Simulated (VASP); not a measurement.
**B2W under changes of volume**

One of the cells (8.191 Å³/atom); the others are scaled copies at fixed shape and fractional positions:

```
W B
1.0
     3.04000    0.00000    0.00000
    -1.52000    2.63272    0.00000
     0.00000    0.00000    3.07020
W B
1 2
Cartesian
  0.0000 0.0000 0.0000
  1.5200 0.8776 1.5351
  0.0000 1.7551 1.5351
```

- Program: VASP 6.6.1
- Functional: PBE
- Potentials or basis: VASP PAW PBE potentials, release 64 (W_sv, B)
- Cutoff: 520 eV
- k mesh: 10 × 10 × 9
- Occupations: fermi-dirac, width 0.05 eV
- Spin: no spin polarisation

| volume (Å³/atom) | energy over the lowest point (meV/atom) | pressure (GPa) |
| --- | --- | --- |
| 7.548 | ? | ? |
| 7.709 | 174.38 | 59.6 |
| 7.870 | 120.16 | 48.6 |
| 8.191 | 42.50 | 29.3 |
| 8.351 | 17.26 | 21.0 |
| 8.512 | 0.00 | 13.4 |

Problem. What does the run at 7.548 Å³/atom give?

Solution. Energy over the lowest point 240.27 meV/atom; pressure 71.8 GPa.

Worked out: A Birch-Murnaghan fit of order 3 (a polynomial in V^(-2/3)) to the other rows has no minimum within the range. 

Energies are extrapolated to zero smearing.

Caveats: the cell as given lies far from equilibrium (some runs).

Cost: 6 timed runs behind this (PBE equation of state; inputs of 3 atoms) took 26 to 29 s of wall time each (median 28 s), on one MPI rank of AMD EPYC 7R13 (Zen 3). Launch command: `mpirun -np 1 vasp_std > vasp.out`. The hosts were shared with other jobs, which can slow a run.
